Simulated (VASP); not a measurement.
# BIr (P1) in VASP: a series of runs

The runs below take BIr through single point, with PBE.

Everything below comes from runs of VASP 6.6.1. Logs are shortened: lines on timing, memory, paths and dates and some standing lists are left out, and cuts for length are marked.

## 1. The structure

The typed cell holds 2 atoms: a = 2.677 Å, b = 3.091 Å, c = 2.921 Å, α = 89.07°, β = 91.16°, γ = 116.95°.

The cell comes from a database or a generator and needn't be the stable form of this composition.

## 2. Single point, PBE (cell sheared at random, sigma 0.1, atoms nudged by 0.01 Å)

INCAR reads:

```
SYSTEM = BIr
ALGO = Fast
EDIFF = 1E-6
ENCUT = 520
GGA = PE
ISIF = 2
ISMEAR = 0
LASPH = .True.
LCHARG = .True.
LELF = .True.
LREAL = .False.
LVHAR = .True.
LWAVE = .False.
NBANDS = 13
NELM = 100
PREC = Accurate
SIGMA = 0.15
```

KPOINTS reads:

```
k-points
0
Gamma
  12 12 12
  0 0 0
```

POSCAR reads:

```
BIr
1.0
    2.6765527074     -0.0328785363     -0.0298715214
   -1.3667500014      2.7726313100      0.0265545471
   -0.0266003091      0.0119470169      2.9211475523
B Ir
1 1
Direct
    0.3320228086      0.6697922675      0.5007344588
    0.0013105248     -0.0031256009     -0.0007344588
```

Potentials or basis: VASP PAW PBE potentials, release 64 (B, Ir).

Launch:

```sh
$ cat potpaw_PBE.64/B/POTCAR potpaw_PBE.64/Ir/POTCAR > POTCAR
$ mpirun -np 1 vasp_std > vasp.out
```

OUTCAR:

```text
SYSTEM = BIr
   EDIFF = 1E-6
   ENCUT = 520
   GGA = PE
   ISIF = 2
   ISMEAR = 0
   LASPH = .True.
   LREAL = .False.
   NELM = 100
   PREC = Accurate

 ion  position               nearest neighbor table
   1  0.332  0.670  0.501-   2 2.16   2 2.16   2 2.19   2 2.20   2 2.35   2 2.37
   2  0.001  0.997  0.999-   1 2.16   1 2.16   1 2.19   1 2.20   1 2.35   1 2.37

  LATTYP: Found a triclinic cell.
 ALAT       =     2.6769213103
 B/A-ratio  =     1.1344181650
 C/A-ratio  =     1.0912883695
 COS(alpha) =     0.0013299907
 COS(beta)  =     0.0203129916
 COS(gamma) =     0.4201893113

  Lattice vectors:

 A1 = (  -2.6765527074,   0.0328785363,   0.0298715214)
 A2 = (  -1.3098027060,  -2.7397527737,   0.0033169743)
 A3 = (  -0.0266003091,   0.0119470169,   2.9211475523)

Analysis of symmetry for initial positions (statically):
=====================================================================
 Subroutine PRICEL returns:
 Original cell was already a primitive cell.

 Routine SETGRP: Setting up the symmetry group for a
 triclinic supercell.

 Subroutine GETGRP returns: Found  1 space group operations
 (whereof  1 operations were pure point group operations)
 out of a pool of  2 trial point group operations.

The static configuration has the point symmetry C_1 .

Analysis of symmetry for dynamics (positions and initial velocities):
=====================================================================
 Subroutine PRICEL returns:
 Original cell was already a primitive cell.

 Routine SETGRP: Setting up the symmetry group for a
 triclinic supercell.

 Subroutine GETGRP returns: Found  1 space group operations
 (whereof  1 operations were pure point group operations)
 out of a pool of  2 trial point group operations.

The dynamic configuration has the point symmetry C_1 .

 Subroutine INISYM returns: Found  1 space group operations
 (whereof  1 operations are pure point group operations),
 and found     1 'primitive' translations

----------------------------------------------------------------------------------------

                                     Primitive cell

  volume of cell :      21.5443

  direct lattice vectors                    reciprocal lattice vectors
     2.676552707 -0.032878536 -0.029871521     0.375920646  0.185282032  0.002665404
    -1.366750001  2.772631310  0.026554547     0.004441368  0.362871389 -0.001443641
    -0.026600309  0.011947017  2.921147552     0.003803773 -0.001403979  0.342371598

  length of vectors
     2.676921310  3.091309608  2.921293092     0.419109613  0.362901440  0.342395606

  position of ions in fractional coordinates (direct lattice)
     0.332022809  0.669792267  0.500734459
     0.001310525  0.996874399  0.999265541

  ion indices of the primitive-cell ions
   primitive index   ion index
                 1           1
                 2           2

----------------------------------------------------------------------------------------

 KPOINTS: k-points

Automatic generation of k-mesh.
 Grid dimensions read from file:
 generate k-points for:   12   12   12

 Generating k-lattice:

  Cartesian coordinates                     Fractional coordinates (reciprocal lattice)
     0.031326720  0.015440169  0.000222117     0.083333333  0.000000000  0.000000000
     0.000370114  0.030239282 -0.000120303     0.000000000  0.083333333  0.000000000
     0.000316981 -0.000116998  0.028530966     0.000000000 -0.000000000  0.083333333

  Length of vectors
     0.034925801  0.030241787  0.028532967

  Shift w.r.t. Gamma in fractional coordinates (k-lattice)
     0.000000000  0.000000000  0.000000000

 Subroutine IBZKPT returns following result:
 ===========================================

 Found    868 irreducible k-points:

 Following reciprocal coordinates:
            Coordinates               Weight
  0.000000  0.000000  0.000000      1.000000
  0.083333  0.000000  0.000000      2.000000
  0.166667  0.000000 -0.000000      2.000000
  0.250000  0.000000  0.000000      2.000000
  0.333333  0.000000  0.000000      2.000000
  0.416667  0.000000 -0.000000      2.000000
[... 16 lines left out ...]
  0.250000  0.166667 -0.000000      2.000000
  0.333333  0.166667 -0.000000      2.000000
 [... further k-points ...]
   k-points           NKPTS =    868   k-points in BZ     NKDIM =    868   number of bands    NBANDS=     13
   number of dos      NEDOS =    301   number of ions     NIONS =      2
   total plane-waves  NPLWV =  11520
   dimension x,y,z NGX =    20 NGY =   24 NGZ =   24
   dimension x,y,z NGXF=    40 NGYF=   48 NGZF=   48
   ions per type =               1   1
   NGX,Y,Z   is equivalent  to a cutoff of  12.42, 12.91, 13.66 a.u.
   NGXF,Y,Z  is equivalent  to a cutoff of  24.84, 25.81, 27.32 a.u.
 SYSTEM =  BIr
   PREC   = accura    normal or accurate (medium, high low for compatibility)
   ISTART =      0    job   : 0-new  1-cont  2-samecut
   ICHARG =      2    charge: 1-file 2-atom 10-const
   ISPIN  =      1    spin polarized calculation?
   LNONCOLLINEAR =      F non collinear calculations
   LSORBIT =      F    spin-orbit coupling
   LASPH  =      T    aspherical Exc in radial PAW
   ENCUT  =  520.0 eV  38.22 Ry    6.18 a.u.   4.98  5.75  5.43*2*pi/ulx,y,z
   NELM   =    100;   NELMIN=  2; NELMDL= -5     # of ELM steps
   EDIFF  = 0.1E-05   stopping-criterion for ELM
   LREAL  =      F    real-space projection
   EDIFFG = 0.1E-04   stopping-criterion for IOM
   NSW    =      0    number of steps for IOM
   IBRION =     -1    ionic relax: 0-MD 1-quasi-New 2-CG
   NFREE  =      0    steps in history (QN), initial steepest desc. (CG)
   ISIF   =      2    stress and relaxation
   ISYM   =      2    0-nonsym 1-usesym 2-fastsym
   POTIM  = 0.5000    time-step for ionic-motion
   TEBEG  =    0.0;   TEEND  =   0.0 temperature during run
   PSTRESS=    0.0 pullay stress
   NELECT =      12.0000    total number of electrons
   NUPDOWN=      -1.0000    fix difference up-down
   EMIN   =  10.00;   EMAX   =-10.00  energy-range for DOS
   EFERMI =   0.00;   METHOD = LEGACY
   ISMEAR =     0;   SIGMA  =   0.15  broadening in eV -4-tet -1-fermi 0-gaus
   EFERMI_NEDOS =   21; number of points for ismear=-14 and -15
   IALGO  =     68    algorithm
   IMIX   =      4    mixing-type and parameters
     AMIX     =   0.40;   BMIX     =  1.00
     AMIX_MAG =   1.60;   BMIX_MAG =  1.00
  volume/ion in A,a.u.               =      10.77        72.69
  Fermi-wavevector in a.u.,A,eV,Ry     =   1.346970  2.545403 24.685416  1.814327
  Thomas-Fermi vector in A             =   2.474758
   LORBIT       =      0    0 simple, 1 ext, 2 COOP (PROOUT), +10 PAW based schemes
   GGA     = PE    functional components
   LHFCALC =     F    Hartree Fock is set to
   AEXX    =    0.0000 exact exchange contribution
   IVDW    =     0    specifies the selected vdW correction
   LEPSILON=     F    determine dielectric tensor
   LRPA    =     F    only Hartree local field effects (RPA)
 non-spin polarized calculation
 RMM-DIIS sequential band-by-band and
 Gauss-broadening in eV      SIGMA  =   0.15
  energy-cutoff  :      520.00
  volume of cell :       21.54
 maximum number of plane-waves:       593
   NGX =  9   NGY = 11   NGZ = 11

 number of electron      12.0000001 magnetization

 Free energy of the ion-electron system (eV)
  ---------------------------------------------------
  ext. energy  EPLUGINS =         0.00000000
  ---------------------------------------------------
  free energy    TOTEN  =       -15.57687338 eV

  energy without entropy =      -15.56689987  energy(sigma->0) =      -15.57188663

 E-fermi :   9.4390     XC(G=0): -13.2049

 val. band max:        9.4386494799   @ k =   0.2500   0.5000  -0.0000
 cond. band min:       9.4411057988   @ k =  -0.4167  -0.4167   0.4167
 fundamental gap:      0.0024563189
 Fermi energy:         9.4389790315

 k-point     1 :       0.0000    0.0000    0.0000
  band No.  band energies     occupation
      1      -3.9912      2.00000
      2       2.9675      2.00000
      3       3.5251      2.00000
      4       6.1721      2.00000
      5       7.4257      2.00000
      6       8.3651      2.00000
      7      10.6246      0.00000
      8      14.1662      0.00000
      9      15.8729      0.00000
     10      18.0213      0.00000
     11      22.4504      0.00000
     12      23.6763      0.00000
     13      26.5380      0.00000

 k-point     2 :       0.0833    0.0000    0.0000
  band No.  band energies     occupation
      1      -3.7887      2.00000
      2       3.0771      2.00000
      3       3.6922      2.00000
      4       5.9191      2.00000
      5       7.1377      2.00000
      6       7.9763      2.00000
      7      11.3785      0.00000
      8      13.9316      0.00000
      9      15.4342      0.00000
     10      18.4539      0.00000
     11      22.0041      0.00000
     12      24.2248      0.00000
     13      26.8846      0.00000

 k-point     3 :       0.1667    0.0000   -0.0000
  band No.  band energies     occupation
      1      -3.2078      2.00000
      2       3.2955      2.00000
      3       4.1121      2.00000
      4       5.4891      2.00000
      5       6.2882      2.00000
      6       7.6773      2.00000
      7      12.7247      0.00000
      8      13.2670      0.00000
      9      14.3773      0.00000
     10      19.2459      0.00000
     11      21.6817      0.00000
     12      25.3807      0.00000
     13      27.2290      0.00000
[... 305 lines left out ...]
 k-point    23 :       0.2500    0.1667   -0.0000
  band No.  band energies     occupation
      1      -1.1790      2.00000
      2       2.6610      2.00000
      3       4.3375      2.00000
      4       4.9244      2.00000
      5       6.9839      2.00000
      6       7.2133      2.00000
      7      10.2831      0.00000
      8      12.1040      0.00000
      9      15.6654      0.00000
     10      20.0902      0.00000
     11      23.1739      0.00000
     12      25.7538      0.00000
     13      26.2282      0.00000

 k-point    24 :       0.3333    0.1667   -0.0000
  band No.  band energies     occupation
      1      -0.1842      2.00000
      2       2.4064      2.00000
      3       4.4384      2.00000
      4       4.5657      2.00000
      5       6.7897      2.00000
      6       7.9188      2.00000
      7       9.5410      0.33603
      8      11.4486      0.00000
      9      16.2749      0.00000
     10      19.9775      0.00000
     11      23.0065      0.00000
     12      25.9059      0.00000
     13      26.8140      0.00000

 [... further k-points ...]

------------------------ aborting loop because EDIFF is reached ----------------------------------------

  FORCE on cell =-STRESS in cart. coord.  units (eV):
  Direction    XX          YY          ZZ          XY          YZ          ZX
  --------------------------------------------------------------------------------------
  -------------------------------------------------------------------------------------
  Total        4.9336211     -0.6059110     -1.8764302     -0.1434591     -0.0916265      0.4099401
  in kB      366.8968228    -45.0595627   -139.5438083    -10.6685731     -6.8139575     30.4858679
  external PRESSURE =      60.7644839 kB  Pullay stress =       0.0000000 kB

 VOLUME and BASIS-vectors are now :
 -----------------------------------------------------------------------------
  energy-cutoff  :      520.00
  volume of cell :       21.54
      direct lattice vectors                 reciprocal lattice vectors
     2.676552707 -0.032878536 -0.029871521     0.375920646  0.185282032  0.002665404
    -1.366750001  2.772631310  0.026554547     0.004441368  0.362871389 -0.001443641
    -0.026600309  0.011947017  2.921147552     0.003803773 -0.001403979  0.342371598

 POSITION                                       TOTAL-FORCE (eV/Angst)
 -----------------------------------------------------------------------------------
     -0.04008      1.85215      1.47059         0.052189     -0.413819      0.018329
     -1.38555      2.77586      2.94543        -0.052189      0.413819     -0.018329
 -----------------------------------------------------------------------------------
    total drift:                                0.000141      0.000378     -0.000078

  FREE ENERGIE OF THE ION-ELECTRON SYSTEM (eV)
  ---------------------------------------------------
  free  energy   TOTEN  =       -15.5768733812 eV

  energy  without entropy=      -15.5668998713  energy(sigma->0) =      -15.57188663
```

Wall time 1.9 min (1 thread of Intel Xeon Platinum 8559C (Emerald Rapids), shared host); peak memory 0.36 GiB.

Results:

```yaml
Free_energy: -15.5769 eV
Pressure: 6.1 GPa
Largest_force: 0.417 eV/Å
Band_gap_on_the_k_mesh: none (metal or under the smearing width)
```

Forces on the atoms (eV/Å):
```
B    0.052 -0.414  0.018
Ir  -0.052  0.414 -0.018
```

Spin-orbit coupling is left out, which matters for the levels of Ir.

## 3. Single point, PBE

INCAR reads:

```
ALGO = Fast ; EDIFF = 1E-7
ENCUT = 520 ; GGA = PE
ISIF = 2 ; ISMEAR = 0
LASPH = True ; LCHARG = False
LREAL = False ; LWAVE = False
NBANDS = 13 ; NELM = 100
PREC = Accurate ; SIGMA = 0.15
```

KPOINTS reads:

```
k-points
0
Gamma
  12 12 12
```

POSCAR is that of step 2.

Potentials or basis: VASP PAW PBE potentials, release 64 (B, Ir).

Launch:

```sh
$ cat potpaw_PBE.64/B/POTCAR potpaw_PBE.64/Ir/POTCAR > POTCAR
$ mpirun -np 1 vasp_std > vasp.out
```

It took 2 min on 1 thread of Intel Xeon Platinum 8559C (Emerald Rapids), shared host; peak memory 0.36 GiB.

Results (log left out):

```
Free energy            : -15.5769 eV
Pressure               : 6.1 GPa
Largest force          : 0.417 eV/Å
Band gap on the k mesh : none (metal or under the smearing width)
```

Forces in eV/Å, atoms in the order of the input:
```
B    0.052 -0.413  0.018
Ir  -0.052  0.413 -0.018
```

Stress tensor (GPa, compression positive):
```
 36.70  -1.07   3.05
 -1.07  -4.49  -0.68
  3.05  -0.68 -13.94
```

Levels at points of the mesh, in eV from the Fermi level:
```
           k point  band 2  band 3  band 4  band 5  band 6  band 7  band 8  band 9  band 10  band 11
(0.00, 0.00, 0.00)   -6.47   -5.91   -3.27   -2.01   -1.07    1.19    4.73    6.43     8.58    13.01
(0.50, 0.00, 0.00)   -7.20   -5.33   -4.84   -2.20   -1.16    0.31    2.45    6.26    10.17    11.22
(0.00, 0.50, 0.00)   -7.43   -6.20   -5.02   -1.34   -0.91    0.67    3.37    6.13     9.54    13.41
(0.50, 0.50, 0.00)   -7.25   -5.39   -5.00   -2.06   -1.37    0.65    2.48    6.43    10.25    11.46
(0.00, 0.00, 0.50)   -8.89   -4.78   -4.07   -3.24   -2.24   -0.39    3.62    6.25     9.82    14.14
(0.50, 0.00, 0.50)   -7.27   -6.01   -3.48   -0.83   -0.25    0.46    5.26    6.61     7.83     9.49
(0.00, 0.50, 0.50)   -7.67   -4.46   -4.13   -2.36   -0.38   -0.24    3.80    5.06     8.27    11.94
(0.50, 0.50, 0.50)   -7.18   -5.77   -3.55   -1.14   -0.49    0.42    5.29    6.43     7.73     9.82
```

The run has no spin-orbit coupling, so splittings on Ir are missing.
